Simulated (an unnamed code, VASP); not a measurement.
**ZnO (P6_3mc): VASP beside the unnamed code**

One calculation is typed for both programs; each brings its own data sets. How far apart do they land? Of the first pair: The structure shown is the start of the unnamed-code relaxation below; VASP solves that cell, so the two are compared at the walk's first step.

Method: plane waves, with VASP 6.6.1 beside it; HSE06, in the unnamed code.

## 1. Starting point

The structure is hexagonal, space group P6_3mc (No. 186). Conventional cell: a = 3.280 Å, b = 3.280 Å, c = 5.293 Å, α = 90.00°, β = 90.00°, γ = 120.00°. Nearest to Zn lie 4 O at 2.00 to 2.01 Å. Nearest to O lie 4 Zn at 2.00 to 2.01 Å. Farther neighbours and most contacts between anions are not listed.

## 2. The unnamed code: relaxation, HSE06

The unnamed code runs on its default PAW (the set named soft_2) files.

The two programs are compared at the cell with which this relaxation starts, whose forces are those of its first step.

input.yaml reads:

```yaml
crystal:
  lattice:
    - [3.279520123333, 0.0, 0.0]
    - [-1.639760063333, 2.84014774, 0.0]
    - [0.0, 0.0, 5.293250605]
  atoms:
    - { symbol: Zn, position: [0.333333333, 0.666666667, 0.499967094] }
    - { symbol: Zn, position: [0.666666667, 0.333333333, -3.2906e-05] }
    - { symbol: O, position: [0.666666667, 0.333333333, 0.379042906] }
    - { symbol: O, position: [0.333333333, 0.666666667, 0.879042906] }
basis:
  ecutwfc: 420.0
  ecutrho_ratio: 4
  xc_grid: 2
  fft_grid_basis: typed
  precision: f64
kpoints:
  mp_grid: { grid: [3, 3, 2] }
  band_path: { path: [VBM, CBM], npoints: 1 }
hamiltonian:
  xc: hse06
  pseudopotentials: { kind: paw }
scf:
  max_iter: 120
  occupations: { method: fixed }
relax:
  f_tol: 0.02
  max_steps: 80
output:
  forces: true
checkpoint:
  write: "../host.relax.run"
  compress: false
  write_wavefunctions: true
  write_every: 100000
```

Run with:

```console
$ dft run input.yaml --threads 32 --pin off --max-ram 84787MiB --backend cuda --events-out ev --progress --plain --runs-dir out --max-vram 78GiB
```

Numbers of over 12 decimals in the logs are rounded to 6 here.

What it wrote:

```text
[...]
Engine: dft, aarch64-unknown-linux-gnu
[...]
Pseudopotential: Zn, paw, valence charge 12, recommended cutoff 420 eV (normal), Zn.paw
Pseudopotential: O, paw, valence charge 6, recommended cutoff 420 eV (normal), O.paw
Functional definition: HSE06
[...]
Crystal: 4 atoms, lattice volume = 49.303 Å³
Basis set: ecut = 420 eV, 989 PW (Γ), exchange–correlation on 48×48×72 points (8 copies of the dense FFT grid, shifted against one another)
Bands: 22, of which v1, the nominal top of the filled ones, is band 18 counted from 1 (17 counted from 0)
[...]
Space group: P63mc (ITA 186), of the structure as read, at distance tolerance 3.7e-5 Å
k-points: 6 of 18
[...]
Functional: x = pbe(κ = 0.804, μ = 0.219515), c = pbe(β = 0.066725), warm-up for x = pbe(κ = 0.804, μ = 0.219515) + 0.25 (exact − pbe) at short range (hse, ω = 0.2078698 [...]
[...]
hybrid outer 2: dexx = +1.461e-6 eV, tail = 5.04e-8 eV, Δε = 4.91e-3 eV (about 1.48e-4 eV left of the loop's levels), ΔF = 6.16e-4 eV/Å (tail 2.14e-4)
relax step   1: F+E_penalty+E_count = -7773.30378058 eV  Δ(F+E_penalty+E_count) = +0.000e0 eV  max|allowed force component| = 3.549e-3 eV/Å  Δτ_max = 0.0000 Å  (17 SCF iters, accepted)
[...]
hybrid SCF converged: 2 outer / 11 inner (+6 warm-up), last move |dexx| = 1.46e-6 eV, tail = 5.04e-8 eV
[...]
Free energy (F): -7773.303781 eV
[...]
Fermi energy:    5.463267 eV
--- Per-component energies (eV) ---
[...]
--- Forces (eV/Å), atoms counted from 1 ---
[...]
--- Band table (eV; the first three rows and the last of 6) ---
[...]
--- Relaxed structure (1 steps of the walk, 1 accepted, 0 SCFs on fresh bases) ---
[...]
```

It took 10 s on 1 × NVIDIA GB200 (shared by up to 2 runs) with 32 threads of Arm Neoverse V2, shared host; peak memory 1.3 GiB.

## 3. VASP: single point, HSE06, start cell, pair 1

The same cell, functional and mesh now go to VASP, with its own data sets.

Lines of VASP's logs that name or quote its potential files are left out.

The run reads the wave functions of an earlier VASP run, which isn't shown here.

INCAR reads:

```
SYSTEM = ZnO
PREC = Accurate
ENCUT = 520
EDIFF = 1E-06
NELM = 100
ISMEAR = 0
SIGMA = 0.01
LREAL = .FALSE.
ALGO = Normal
LHFCALC = .TRUE.
AEXX = 0.25
GGA = PE
HFSCREEN = 0.208
LASPH = .TRUE.
NBANDS = 24
PRECFOCK = Fast
LORBIT = 11
LWAVE = .FALSE.
LCHARG = .FALSE.
KPAR = 2
NCORE = 2
ISIF = 2
```

POSCAR reads:

```
ZnO
1.0
    3.2795201233      0.0000000000      0.0000000000
   -1.6397600633      2.8401477400      0.0000000000
    0.0000000000      0.0000000000      5.2932506050
Zn O
2 2
Direct
    0.3332573118      0.6665146229      0.4998818680
    0.6667898421      0.3334333586      0.0000000000
    0.6667898421      0.3334333586      0.3789731773
    0.3332573118      0.6665146229      0.8790439651
```

KPOINTS reads:

```
Automatic mesh
0
Gamma
3 3 2
0 0 0
```

The projector-augmented-wave data sets are Zn and O (PBE family, release 64).

Run with:

```console
$ mpirun -np 4 vasp_std
```

What it wrote:

```text
[banner, memory and clock lines left out]
running    4 mpi-ranks, on    1 nodes
 distrk:  each k-point on    2 cores,    2 groups
 distr:  one band on    2 cores,    1 groups

 POSCAR found type information on POSCAR ZnO
 POSCAR found :  2 types and       4 ions
 LDA part: xc-table for (Slater+PW92), standard interpolation
 found WAVECAR, reading the header
 POSCAR, INCAR and KPOINTS ok, starting setup
 FFT: planning ... GRIDC
 FFT: planning ... GRID_SOFT
 FFT: planning ... GRID
 reading WAVECAR
 the WAVECAR file was read successfully
 initial charge from wavefunction
 entering main loop
       N       E                     dE             d eps       ncg     rms          rms(c)
DAV:   1    -0.226559282358E+02   -0.22656E+02   -0.12311E+00   600   0.388E+01    0.240E+00
DAV:   2    -0.226362938322E+02    0.19634E-01   -0.53769E-01   576   0.123E+01    0.820E-01
DAV:   3    -0.226367866961E+02   -0.49286E-03   -0.45849E-02   640   0.357E+00    0.437E-01
DAV:   4    -0.226367267932E+02    0.59903E-04   -0.49927E-03   496   0.530E-01    0.240E-01
DAV:   5    -0.226364550728E+02    0.27172E-03   -0.23542E-04   648   0.237E-01    0.138E-01
DAV:   6    -0.226363625058E+02    0.92567E-04   -0.58507E-05   728   0.124E-01    0.818E-02
DAV:   7    -0.226363350184E+02    0.27487E-04   -0.23078E-05   624   0.477E-02    0.490E-02
DAV:   8    -0.226363265726E+02    0.84458E-05   -0.61528E-06   512   0.266E-02    0.290E-02
DAV:   9    -0.226363236906E+02    0.28820E-05   -0.15803E-06   352   0.126E-02    0.172E-02
DAV:  10    -0.226363227032E+02    0.98735E-06   -0.87158E-07   344   0.920E-03
   1 F= -.22636323E+02 E0= -.22636323E+02  d E =-.146229E-18
```

From OUTCAR (step 3):

```text
ion  position               nearest neighbor table
   1  0.333  0.667  0.500-   3 2.00   3 2.00   3 2.00   4 2.01
   2  0.667  0.333  0.000-   4 2.00   4 2.00   4 2.00   3 2.01
   3  0.667  0.333  0.379-   1 2.00   1 2.00   1 2.00   2 2.01
   4  0.333  0.667  0.879-   2 2.00   2 2.00   2 2.00   1 2.01

  LATTYP: Found a hexagonal cell.
 ALAT       =     3.2795201233
 C/A-ratio  =     1.6140320553

 Subroutine GETGRP returns: Found  1 space group operations
 (whereof  1 operations were pure point group operations)

The static configuration has the point symmetry C_1 .

 Found     10 irreducible k-points:

   k-points           NKPTS =     10   k-points in BZ     NKDIM =     18   number of bands    NBANDS=     24

   dimension x,y,z NGX =    24 NGY =   24 NGZ =   40
   dimension x,y,z NGXF=    48 NGYF=   48 NGZF=   80

   ENCUT  =  520.0 eV  38.22 Ry    6.18 a.u.   6.10  6.10  9.84*2*pi/ulx,y,z

   NELECT =      36.0000    total number of electrons

 k-points in reciprocal lattice and weights: Automatic mesh
   0.00000000  0.00000000  0.00000000       0.056
   0.33333333  0.00000000  0.00000000       0.111
   0.00000000  0.33333333  0.00000000       0.111
  -0.33333333  0.33333333  0.00000000       0.111
   0.33333333  0.33333333  0.00000000       0.111
   0.00000000  0.00000000  0.50000000       0.056
   0.33333333  0.00000000  0.50000000       0.111
   0.00000000  0.33333333  0.50000000       0.111
  -0.33333333  0.33333333  0.50000000       0.111
   0.33333333  0.33333333  0.50000000       0.111

  exchange ACFDT corr.  =         0.00000000  see jH, gK, PRB 81, 115126

 average (electrostatic) potential at core
       1 -28.5409       2 -28.5385       3 -66.9975       4 -66.9943

 E-fermi :  -0.2704

 k-point     1 :       0.0000    0.0000    0.0000
  band No.  band energies     occupation
    ...
     14      -1.1317      2.00000
     15      -1.1294      2.00000
     16      -0.3728      2.00000
     17      -0.3305      2.00000
     18      -0.3303      2.00000
     19       2.1097      0.00000
     20       6.7424      0.00000
     21       9.8037      0.00000
     22      14.4932      0.00000
     23      14.4953      0.00000
    ...

 k-point     2 :       0.3333    0.0000    0.0000
  band No.  band energies     occupation
    ...
     14      -3.7400      2.00000
     15      -2.7900      2.00000
     16      -2.1985      2.00000
     17      -1.1412      2.00000
     18      -0.9333      2.00000
     19       5.6664      0.00000
     20       9.0744      0.00000
     21       9.4060      0.00000
     22      10.4184      0.00000
     23      12.6627      0.00000
    ...

 k-point     3 :       0.0000    0.3333    0.0000
  band No.  band energies     occupation
    ...
     14      -3.7395      2.00000
     15      -2.7888      2.00000
     16      -2.1984      2.00000
     17      -1.1395      2.00000
     18      -0.9325      2.00000
     19       5.6663      0.00000
     20       9.0724      0.00000
     21       9.4043      0.00000
     22      10.4166      0.00000
     23      12.6646      0.00000
    ...

  Total       -0.8600713     -0.8789118     -1.2167541      0.0023736     -0.0000086      0.0000049
  in kB      -27.9493272    -28.5615764    -39.5402789      0.0771349     -0.0002788      0.0001596
  external PRESSURE =     -32.0170608 kB  Pullay stress =       0.0000000 kB

  energy-cutoff  :      520.00
  volume of cell :       49.30
      direct lattice vectors                 reciprocal lattice vectors
     3.279520123  0.000000000  0.000000000     0.304922660  0.176047180  0.000000000
    -1.639760063  2.840147740  0.000000000     0.000000000  0.352094360  0.000000000
     0.000000000  0.000000000  5.293250605     0.000000000  0.000000000  0.188919829

 POSITION                                       TOTAL-FORCE (eV/Angst)
 -----------------------------------------------------------------------------------
      0.00000      1.89300      2.64600         0.001640      0.004807      0.009675
      1.64000      0.94700      0.00000        -0.001639     -0.004817     -0.001147
      1.64000      0.94700      2.00600        -0.001801     -0.005273     -0.000549
      0.00000      1.89300      4.65300         0.001800      0.005283     -0.007979
 -----------------------------------------------------------------------------------
    total drift:                               -0.000034     -0.000022     -0.001621

  FREE ENERGIE OF THE ION-ELECTRON SYSTEM (eV)
  ---------------------------------------------------
  free  energy   TOTEN  =       -22.6363227032 eV

  energy  without entropy=      -22.6363227032  energy(sigma->0) =      -22.63632270

 total charge
# of ion       s       p       d       tot
------------------------------------------
    1        0.409   0.453   9.927  10.789
    2        0.409   0.453   9.927  10.789
    3        1.546   3.489   0.000   5.035
    4        1.546   3.489   0.000   5.035
--------------------------------------------------
tot          3.911   7.883  19.854  31.648

[... 3 further parts left out ...]
```

The k-mesh is coarse for exact exchange; levels may shift by about 0.1 eV on a finer one.

## 4. Side by side

Known differences besides the potentials themselves: exact exchange at q = 0 is treated differently, which shows on coarse meshes; VASP keeps PBE cores, the unnamed code makes them for the functional; fixed occupations in the unnamed code, narrow Gaussian smearing in VASP; the cutoff is 420 eV in the unnamed code and 520 eV in VASP; VASP takes a coarser grid for exact exchange (PRECFOCK = Fast). Total energies have different zeros and are not compared.

The largest component of a force difference here is 6 meV/Å.

## 5. The unnamed code: relaxation, HSE06

This run makes the geometry at which the two programs are then compared.

The structure compared here is the end of the unnamed-code relaxation.

This is the run of step 2 again, met here at its other cell.

## 6. VASP: single point, HSE06, relaxed atoms in a fixed cell, pair 2

The same cell, functional and mesh now go to VASP, with its own data sets.

The run reads the wave functions of an earlier VASP run, which isn't shown here.

INCAR is that of step 3.

POSCAR reads:

```
ZnO
1.0
    3.2795201239      0.0000000010      0.0000000000
   -1.6397600628      2.8401477390      0.0000000000
    0.0000000000      0.0000000000      5.2932506050
Zn O
2 2
Direct
    0.3333300000      0.6666700000      0.4999700000
    0.6666700000      0.3333300000      0.9999700000
    0.6666700000      0.3333300000      0.3790400000
    0.3333300000      0.6666700000      0.8790400000
```

KPOINTS is that of step 3.

Run with:

```console
$ mpirun -np 4 vasp_std
```

What it wrote:

```text
[... set-up lines as in an earlier step ...]
 entering main loop
       N       E                     dE             d eps       ncg     rms          rms(c)
DAV:   1    -0.226559436501E+02   -0.22656E+02   -0.12311E+00   480   0.388E+01    0.240E+00
DAV:   2    -0.226362856892E+02    0.19658E-01   -0.53768E-01   464   0.123E+01    0.820E-01
DAV:   3    -0.226367944883E+02   -0.50880E-03   -0.45890E-02   512   0.357E+00    0.437E-01
DAV:   4    -0.226367345196E+02    0.59969E-04   -0.49842E-03   408   0.529E-01    0.240E-01
[...]
DAV:   8    -0.226363318518E+02    0.83859E-05   -0.61975E-06   400   0.267E-02    0.290E-02
DAV:   9    -0.226363290142E+02    0.28375E-05   -0.15784E-06   272   0.126E-02    0.172E-02
DAV:  10    -0.226363280468E+02    0.96749E-06   -0.87373E-07   264   0.920E-03
   1 F= -.22636328E+02 E0= -.22636328E+02  d E =-.145208E-18
```

From OUTCAR (step 6):

```text
  Total       -0.8693023     -0.8695861     -1.2170125     -0.0002458      0.0000000      0.0000000
  in kB      -28.2493013    -28.2585256    -39.5486749     -0.0079884      0.0000000      0.0000000
  external PRESSURE =     -32.0188339 kB  Pullay stress =       0.0000000 kB

 POSITION                                       TOTAL-FORCE (eV/Angst)
 -----------------------------------------------------------------------------------
     -0.00002      1.89344      2.64647         0.000228     -0.000132      0.004350
      1.63978      0.94671      5.29309        -0.000228      0.000132      0.004350
      1.63978      0.94671      2.00635        -0.000263      0.000152     -0.004350
     -0.00002      1.89344      4.65298         0.000263     -0.000152     -0.004350
 -----------------------------------------------------------------------------------
    total drift:                               -0.000020     -0.000005     -0.001601

  FREE ENERGIE OF THE ION-ELECTRON SYSTEM (eV)
  ---------------------------------------------------
  free  energy   TOTEN  =       -22.6363280468 eV

  energy  without entropy=      -22.6363280468  energy(sigma->0) =      -22.63632805

[... 3 further parts left out ...]
[key lines of the parts left out:]
E-fermi :  -0.2704
```

The run ends at a pressure of -3.20 GPa, with forces up to 0.0044 eV/Å.

## 7. Differences

Compared:

```csv
quantity,unnamed code,VASP,difference
gap on the k mesh (eV),2.472,2.440,+0.032
```

A gap on the mesh is an upper bound, since the band edges may lie between its points.

## 8. Results

| Item | Value |
| --- | --- |
| r.m.s. force difference (single point, HSE06, start cell, pair 1) | 4.1 meV/Å |
| difference in gap on the k mesh (single point, HSE06, relaxed atoms in a fixed cell, pair 2) | 0.032 eV |

**Reading.** The difference in gap on the k mesh is 0.032 eV (single point, HSE06, relaxed atoms in a fixed cell, pair 2), within the 0.08 eV picked in this series as the mark of a large difference. How closely two codes agree says nothing of how well the functional describes the real material.

[Lines on the potential files, build, host, timing and source positions are cut from VASP's logs without a mark.]

[Logs are printed without paths, hosts, clocks, repeated set-up lines and the standing remarks that a program may print on its own settings, such as how far it seeks lower states.]

[Hosts, paths, dates, database ids (printed as entryN), source tags and the programs' standing remarks are cut or masked in the printed files.]

[VASP runs that did not converge can be left out without a line of their own.]
